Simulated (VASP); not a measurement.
# CsHS (C2/m) in VASP: single point with PBE

Aim: the single point of CsHS with PBE.

All numbers are computed with VASP 6.6.1; they aren't measurements. Logs are shortened: lines on timing, memory, paths and dates and some standing lists are left out, and cuts for length are marked.

**1. The cell of the first run**

It takes space group C2/m (No. 12, monoclinic). Conventional cell: a = 11.635 Å, b = 9.163 Å, c = 8.144 Å, α = 90.00°, β = 134.42°, γ = 90.00°. Cs (site symmetry 2) has 4 H at 3.20 to 3.23 Å and 8 S at 3.65 to 3.76 Å and 4 Cs at 4.08 to 4.16 Å within 4.2 Å. Cs (site symmetry 2) has 4 H at 3.23 to 3.24 Å and 8 S at 3.65 to 3.76 Å and 5 Cs at 4.08 to 4.20 Å within 4.3 Å. H (site symmetry m) has 1 S at 1.37 Å within 1.8 Å. H (site symmetry m) has 1 S at 1.37 Å within 1.8 Å. S (site symmetry m) has 1 H at 1.37 Å within 1.8 Å. S (site symmetry m) has 1 H at 1.37 Å within 1.8 Å.

**2. Single point, PBE (uniaxial x strain -2.0%)**

The input, INCAR:

```
SYSTEM = CsHS
ALGO = Normal ; EDIFF = 1E-6
ENCUT = 500 ; GGA = PE
GGA_COMPAT = .FALSE. ; ISIF = 2
ISMEAR = 0 ; LASPH = .TRUE.
LCHARG = .TRUE. ; LELF = .TRUE.
LREAL = .FALSE. ; LUSENCCL = .FALSE.
LVHAR = .TRUE. ; LWAVE = .FALSE.
NBANDS = 44 ; NELM = 120
PREC = Accurate ; SIGMA = 0.01
```

The input, KPOINTS:

```
k-points
0
G
  2 2 2
  0 0 0
```

The input, POSCAR:

```
CsHS
1.0
   -4.0718621769      4.1549614050      4.5814441800
    4.0718621769     -4.1549614050      4.5814441800
    4.0718621769      4.1549614050     -4.5814441800
Cs H S
4 4 4
Direct
    0.2509215839      0.7509215839      0.5000000000
    0.2706828547      0.2706828547      0.0000000000
    0.7293171453      0.7293171453      0.0000000000
    0.7490784161      0.2490784161      0.5000000000
    0.0833168968      0.2401286115      0.3234455083
    0.2377641069      0.9178746188      0.1556387257
    0.7622358931      0.0821253812      0.8443612743
    0.9166831032      0.7598713885      0.6765544917
    0.2369084852      0.7500310284      0.9869395137
    0.2476895094      0.2387552463      0.4864447557
    0.7523104906      0.7612447537      0.5135552443
    0.7630915148      0.2499689716      0.0130604863
```

Potentials or basis: VASP PAW PBE potentials, release 64 (Cs_sv, H, S).

On the command line:

```sh
> cat potpaw_PBE.64/Cs_sv/POTCAR potpaw_PBE.64/H/POTCAR potpaw_PBE.64/S/POTCAR > POTCAR
> mpirun -np 1 vasp_std > vasp.out
```

OUTCAR:

```text
SYSTEM = CsHS
   EDIFF = 1E-6
   ENCUT = 500
   GGA = PE
   ISIF = 2
   ISMEAR = 0
   LASPH = .TRUE.
   LREAL = .FALSE.
   NELM = 120
   PREC = Accurate

 ion  position               nearest neighbor table
   1  0.251  0.751  0.500-
   2  0.271  0.271  0.000-
   3  0.729  0.729  0.000-
   4  0.749  0.249  0.500-
   5  0.083  0.240  0.323-  10 1.37
   6  0.238  0.918  0.156-   9 1.37
   7  0.762  0.082  0.844-  12 1.37
   8  0.917  0.760  0.677-  11 1.37
   9  0.237  0.750  0.987-   6 1.37
  10  0.248  0.239  0.486-   5 1.37
  11  0.752  0.761  0.514-   8 1.37
  12  0.763  0.250  0.013-   7 1.37

  LATTYP: Found a body centered orthorhombic cell.
 ALAT       =     8.1437243538
 B/A-ratio  =     1.0204081633
 C/A-ratio  =     1.1251471639

  Lattice vectors:

 A1 = (  -4.0718621769,   4.1549614050,   4.5814441800)
 A2 = (   4.0718621769,  -4.1549614050,   4.5814441800)
 A3 = (   4.0718621769,   4.1549614050,  -4.5814441800)

Analysis of symmetry for initial positions (statically):
=====================================================================
 Subroutine PRICEL returns:
 Original cell was already a primitive cell.

 Routine SETGRP: Setting up the symmetry group for a
 body centered orthorhombic supercell.

 Subroutine GETGRP returns: Found  4 space group operations
 (whereof  4 operations were pure point group operations)
 out of a pool of  8 trial point group operations.

The static configuration has the point symmetry C_2h.

Analysis of symmetry for dynamics (positions and initial velocities):
=====================================================================
 Subroutine PRICEL returns:
 Original cell was already a primitive cell.

 Routine SETGRP: Setting up the symmetry group for a
 body centered orthorhombic supercell.

 Subroutine GETGRP returns: Found  4 space group operations
 (whereof  4 operations were pure point group operations)
 out of a pool of  8 trial point group operations.

The dynamic configuration has the point symmetry C_2h.

 Subroutine INISYM returns: Found  4 space group operations
 (whereof  4 operations are pure point group operations),
 and found     1 'primitive' translations

----------------------------------------------------------------------------------------

                                     Primitive cell

  volume of cell :     310.0434

  direct lattice vectors                    reciprocal lattice vectors
    -4.071862177  4.154961405  4.581444180     0.000000000  0.120338061  0.109135893
     4.071862177 -4.154961405  4.581444180     0.122793940  0.000000000  0.109135893
     4.071862177  4.154961405 -4.581444180     0.122793940  0.120338061  0.000000000

  length of vectors
     7.404957572  7.404957572  7.404957572     0.162455816  0.164283276  0.171929057

  position of ions in fractional coordinates (direct lattice)
     0.250921584  0.750921584  0.500000000
     0.270682855  0.270682855  0.000000000
     0.729317145  0.729317145  0.000000000
     0.749078416  0.249078416  0.500000000
     0.083316897  0.240128611  0.323445508
     0.237764107  0.917874619  0.155638726
     0.762235893  0.082125381  0.844361274
     0.916683103  0.759871389  0.676554492
     0.236908485  0.750031028  0.986939514
     0.247689509  0.238755246  0.486444756
     0.752310491  0.761244754  0.513555244
     0.763091515  0.249968972  0.013060486

  ion indices of the primitive-cell ions
   primitive index   ion index
                 1           1
                 2           2
                 3           3
                 4           4
                 5           5
                 6           6
                 7           7
                 8           8
                 9           9
                10          10
                11          11
                12          12

----------------------------------------------------------------------------------------

 KPOINTS: k-points

Automatic generation of k-mesh.
 Grid dimensions read from file:
 generate k-points for:    2    2    2

 Generating k-lattice:

  Cartesian coordinates                     Fractional coordinates (reciprocal lattice)
     0.000000000  0.060169031  0.054567946     0.500000000  0.000000000  0.000000000
     0.061396970  0.000000000  0.054567946     0.000000000  0.500000000  0.000000000
     0.061396970  0.060169031  0.000000000     0.000000000  0.000000000  0.500000000

  Length of vectors
     0.081227908  0.082141638  0.085964529

  Shift w.r.t. Gamma in fractional coordinates (k-lattice)
     0.000000000  0.000000000  0.000000000

 Subroutine IBZKPT returns following result:
 ===========================================

 Found      6 irreducible k-points:

 Following reciprocal coordinates:
            Coordinates               Weight
  0.000000  0.000000  0.000000      1.000000
  0.500000  0.000000  0.000000      2.000000
  0.000000  0.500000  0.000000      2.000000
  0.500000  0.500000  0.000000      1.000000
  0.000000  0.000000  0.500000      1.000000
  0.500000  0.500000  0.500000      1.000000
   k-points           NKPTS =      6   k-points in BZ     NKDIM =      6   number of bands    NBANDS=     44
   number of dos      NEDOS =    301   number of ions     NIONS =     12
   total plane-waves  NPLWV = 157464
   dimension x,y,z NGX =    54 NGY =   54 NGZ =   54
   dimension x,y,z NGXF=   108 NGYF=  108 NGZF=  108
   ions per type =               4   4   4
   NGX,Y,Z   is equivalent  to a cutoff of  12.12, 12.12, 12.12 a.u.
   NGXF,Y,Z  is equivalent  to a cutoff of  24.25, 24.25, 24.25 a.u.
 SYSTEM =  CsHS
   PREC   = accura    normal or accurate (medium, high low for compatibility)
   ISTART =      0    job   : 0-new  1-cont  2-samecut
   ICHARG =      2    charge: 1-file 2-atom 10-const
   ISPIN  =      1    spin polarized calculation?
   LNONCOLLINEAR =      F non collinear calculations
   LSORBIT =      F    spin-orbit coupling
   LASPH  =      T    aspherical Exc in radial PAW
   ENCUT  =  500.0 eV  36.75 Ry    6.06 a.u.  13.50 13.50 13.50*2*pi/ulx,y,z
   NELM   =    120;   NELMIN=  2; NELMDL= -5     # of ELM steps
   EDIFF  = 0.1E-05   stopping-criterion for ELM
   LREAL  =      F    real-space projection
   EDIFFG = 0.1E-04   stopping-criterion for IOM
   NSW    =      0    number of steps for IOM
   IBRION =     -1    ionic relax: 0-MD 1-quasi-New 2-CG
   NFREE  =      0    steps in history (QN), initial steepest desc. (CG)
   ISIF   =      2    stress and relaxation
   ISYM   =      2    0-nonsym 1-usesym 2-fastsym
   POTIM  = 0.5000    time-step for ionic-motion
   TEBEG  =    0.0;   TEEND  =   0.0 temperature during run
   PSTRESS=    0.0 pullay stress
   NELECT =      64.0000    total number of electrons
   NUPDOWN=      -1.0000    fix difference up-down
   EMIN   =  10.00;   EMAX   =-10.00  energy-range for DOS
   EFERMI =   0.00;   METHOD = LEGACY
   ISMEAR =     0;   SIGMA  =   0.01  broadening in eV -4-tet -1-fermi 0-gaus
   EFERMI_NEDOS =   21; number of points for ismear=-14 and -15
   IALGO  =     38    algorithm
   IMIX   =      4    mixing-type and parameters
     AMIX     =   0.40;   BMIX     =  1.00
     AMIX_MAG =   1.60;   BMIX_MAG =  1.00
  volume/ion in A,a.u.               =      25.84       174.36
  Fermi-wavevector in a.u.,A,eV,Ry     =   0.967522  1.828351 12.736387  0.936098
  Thomas-Fermi vector in A             =   2.097414
   LORBIT       =      0    0 simple, 1 ext, 2 COOP (PROOUT), +10 PAW based schemes
   GGA     = PE    functional components
   LHFCALC =     F    Hartree Fock is set to
   AEXX    =    0.0000 exact exchange contribution
   IVDW    =     0    specifies the selected vdW correction
   LEPSILON=     F    determine dielectric tensor
   LRPA    =     F    only Hartree local field effects (RPA)
 non-spin polarized calculation
 Gauss-broadening in eV      SIGMA  =   0.01
  energy-cutoff  :      500.00
  volume of cell :      310.04
 maximum number of plane-waves:      7909
 NGX is ok and might be reduce to    54
   NGX = 27   NGY = 27   NGZ = 27

 number of electron      64.0000000 magnetization

 Free energy of the ion-electron system (eV)
  ---------------------------------------------------
  ext. energy  EPLUGINS =         0.00000000
  ---------------------------------------------------
  free energy    TOTEN  =       -42.74207527 eV

  energy without entropy =      -42.74207527  energy(sigma->0) =      -42.74207527

 E-fermi :   0.8320     XC(G=0):  -8.1662

 val. band max:        0.7780421285   @ k =   0.0000   0.0000   0.0000
 cond. band min:       4.2228968335   @ k =   0.0000   0.0000   0.0000
 fundamental gap:      3.4448547050
 Fermi energy:         0.8319555316

 k-point     1 :       0.0000    0.0000    0.0000
  band No.  band energies     occupation
      1     -19.9059      2.00000
      2     -19.8094      2.00000
      3     -19.7904      2.00000
      4     -19.7566      2.00000
      5     -10.7875      2.00000
      6     -10.5701      2.00000
[... 36 lines left out ...]
     43       6.4604      0.00000
     44       7.2489      0.00000

 k-point     2 :       0.5000    0.0000    0.0000
  band No.  band energies     occupation
      1     -19.8636      2.00000
      2     -19.8493      2.00000
      3     -19.7793      2.00000
      4     -19.7695      2.00000
      5     -10.8287      2.00000
      6     -10.6548      2.00000
[... 36 lines left out ...]
     43       6.8583      0.00000
     44       7.1782      0.00000

 k-point     3 :       0.0000    0.5000    0.0000
  band No.  band energies     occupation
      1     -19.8562      2.00000
      2     -19.8421      2.00000
      3     -19.7861      2.00000
      4     -19.7778      2.00000
      5     -10.8195      2.00000
      6     -10.6388      2.00000
[... 36 lines left out ...]
     43       6.8936      0.00000
     44       7.1901      0.00000

 k-point     4 :       0.5000    0.5000    0.0000
  band No.  band energies     occupation
      1     -19.8410      2.00000
      2     -19.8194      2.00000
      3     -19.8069      2.00000
      4     -19.7958      2.00000
      5     -10.7899      2.00000
      6     -10.6133      2.00000
[... 36 lines left out ...]
     43       7.0242      0.00000
     44       7.1247      0.00000

 k-point     5 :       0.0000    0.0000    0.5000
  band No.  band energies     occupation
      1     -19.8410      2.00000
      2     -19.8194      2.00000
      3     -19.8069      2.00000
      4     -19.7958      2.00000
      5     -10.7858      2.00000
      6     -10.6413      2.00000
[... 36 lines left out ...]
     43       7.0038      0.00000
     44       7.1356      0.00000

 k-point     6 :       0.5000    0.5000    0.5000
  band No.  band energies     occupation
      1     -19.8716      2.00000
      2     -19.8413      2.00000
      3     -19.8145      2.00000
      4     -19.7317      2.00000
      5     -10.9135      2.00000
      6     -10.7083      2.00000
[... 36 lines left out ...]
     43       7.7184      0.00000
     44       7.7354      0.00000

------------------------ aborting loop because EDIFF is reached ----------------------------------------

  FORCE on cell =-STRESS in cart. coord.  units (eV):
  Direction    XX          YY          ZZ          XY          YZ          ZX
  --------------------------------------------------------------------------------------
  -------------------------------------------------------------------------------------
  Total        2.3184364      1.2545351      1.7844156      0.0025691      0.0000000      0.0000000
  in kB       11.9807311      6.4829241      9.2211301      0.0132761      0.0000000      0.0000000
  external PRESSURE =       9.2282617 kB  Pullay stress =       0.0000000 kB

 VOLUME and BASIS-vectors are now :
 -----------------------------------------------------------------------------
  energy-cutoff  :      500.00
  volume of cell :      310.04
      direct lattice vectors                 reciprocal lattice vectors
    -4.071862177  4.154961405  4.581444180     0.000000000  0.120338061  0.109135893
     4.071862177 -4.154961405  4.581444180     0.122793940  0.000000000  0.109135893
     4.071862177  4.154961405 -4.581444180     0.122793940  0.120338061  0.000000000

 POSITION                                       TOTAL-FORCE (eV/Angst)
 -----------------------------------------------------------------------------------
      4.07186      0.00000      2.29917         0.000000      0.000000      0.001804
      0.00000      0.00000      2.48024         0.000000      0.000000      0.006175
      0.00000      0.00000      6.68265        -0.000000     -0.000000     -0.006175
      0.00000      4.15496      2.28228         0.000000     -0.000000     -0.001804
      1.95554      0.69236      0.00000        -0.007000      0.080841     -0.000000
      3.40306     -2.17916      4.58144        -0.078581     -0.002310     -0.000000
      0.66881      6.33412      0.00000         0.078581      0.002310      0.000000
      2.11632      3.46260      4.58144         0.007000     -0.080841     -0.000000
      6.10805      1.96869     -0.00000         0.090801     -0.004143      0.000000
      1.94436      2.05828      0.00000        -0.003294     -0.087090      0.000000
      2.12751      2.09668      4.58144         0.003294      0.087090     -0.000000
     -2.03618      2.18627      4.58144        -0.090801      0.004143     -0.000000
 -----------------------------------------------------------------------------------
    total drift:                                0.000000     -0.000000      0.000000

  FREE ENERGIE OF THE ION-ELECTRON SYSTEM (eV)
  ---------------------------------------------------
  free  energy   TOTEN  =       -42.7420752661 eV

  energy  without entropy=      -42.7420752661  energy(sigma->0) =      -42.74207527
```

Wall time 27 s (1 × NVIDIA H100 80GB with 1 thread of AMD EPYC 7R13 (Zen 3), shared host); peak memory 1.4 GiB.

Results:

* Free energy: -42.7421 eV
* Pressure: 0.9 GPa
* Largest force: 0.091 eV/Å
* Band gap on the k mesh: 3.44 eV

Forces in eV/Å, atoms in the order of the input:
```
Cs   0.000  0.000  0.002
Cs   0.000  0.000  0.006
Cs   0.000  0.000 -0.006
Cs   0.000  0.000 -0.002
H   -0.007  0.081  0.000
H   -0.079 -0.002  0.000
H    0.079  0.002  0.000
H    0.007 -0.081  0.000
S    0.091 -0.004  0.000
S   -0.003 -0.087  0.000
S    0.003  0.087  0.000
S   -0.091  0.004  0.000
```

Stress tensor (GPa, compression positive):
```
1.20 0.00 0.00
0.00 0.65 0.00
0.00 0.00 0.92
```

Levels at points of the mesh, in eV from the valence-band top:
| k point | band 28 | band 29 | band 30 | band 31 | band 32 | band 33 | band 34 | band 35 | band 36 | band 37 |
| --- | --- | --- | --- | --- | --- | --- | --- | --- | --- | --- |
| (0.00, 0.00, 0.00) | -0.16 | -0.15 | -0.14 | -0.10 | 0.00 | 3.44 | 3.64 | 3.78 | 4.07 | 4.21 |
| (0.50, 0.00, 0.00) | -0.46 | -0.32 | -0.29 | -0.28 | -0.26 | 4.38 | 4.42 | 4.79 | 4.86 | 5.30 |
| (0.00, 0.50, 0.00) | -0.44 | -0.35 | -0.33 | -0.31 | -0.28 | 4.36 | 4.38 | 4.84 | 4.90 | 5.42 |
| (0.50, 0.50, 0.00) | -0.55 | -0.54 | -0.48 | -0.23 | -0.20 | 4.88 | 4.91 | 5.26 | 5.29 | 5.52 |
| (0.00, 0.00, 0.50) | -0.56 | -0.52 | -0.49 | -0.23 | -0.20 | 4.83 | 4.97 | 5.25 | 5.30 | 5.50 |
| (0.50, 0.50, 0.50) | -0.52 | -0.48 | -0.47 | -0.41 | -0.38 | 4.60 | 4.83 | 4.96 | 5.10 | 5.15 |

Caveat: the k points lie up to 0.52 Å⁻¹ apart; the cell differs from its parent crystal (uniaxial x strain -2.0%); spin-orbit coupling is left out, which moves the levels of the heavy elements.
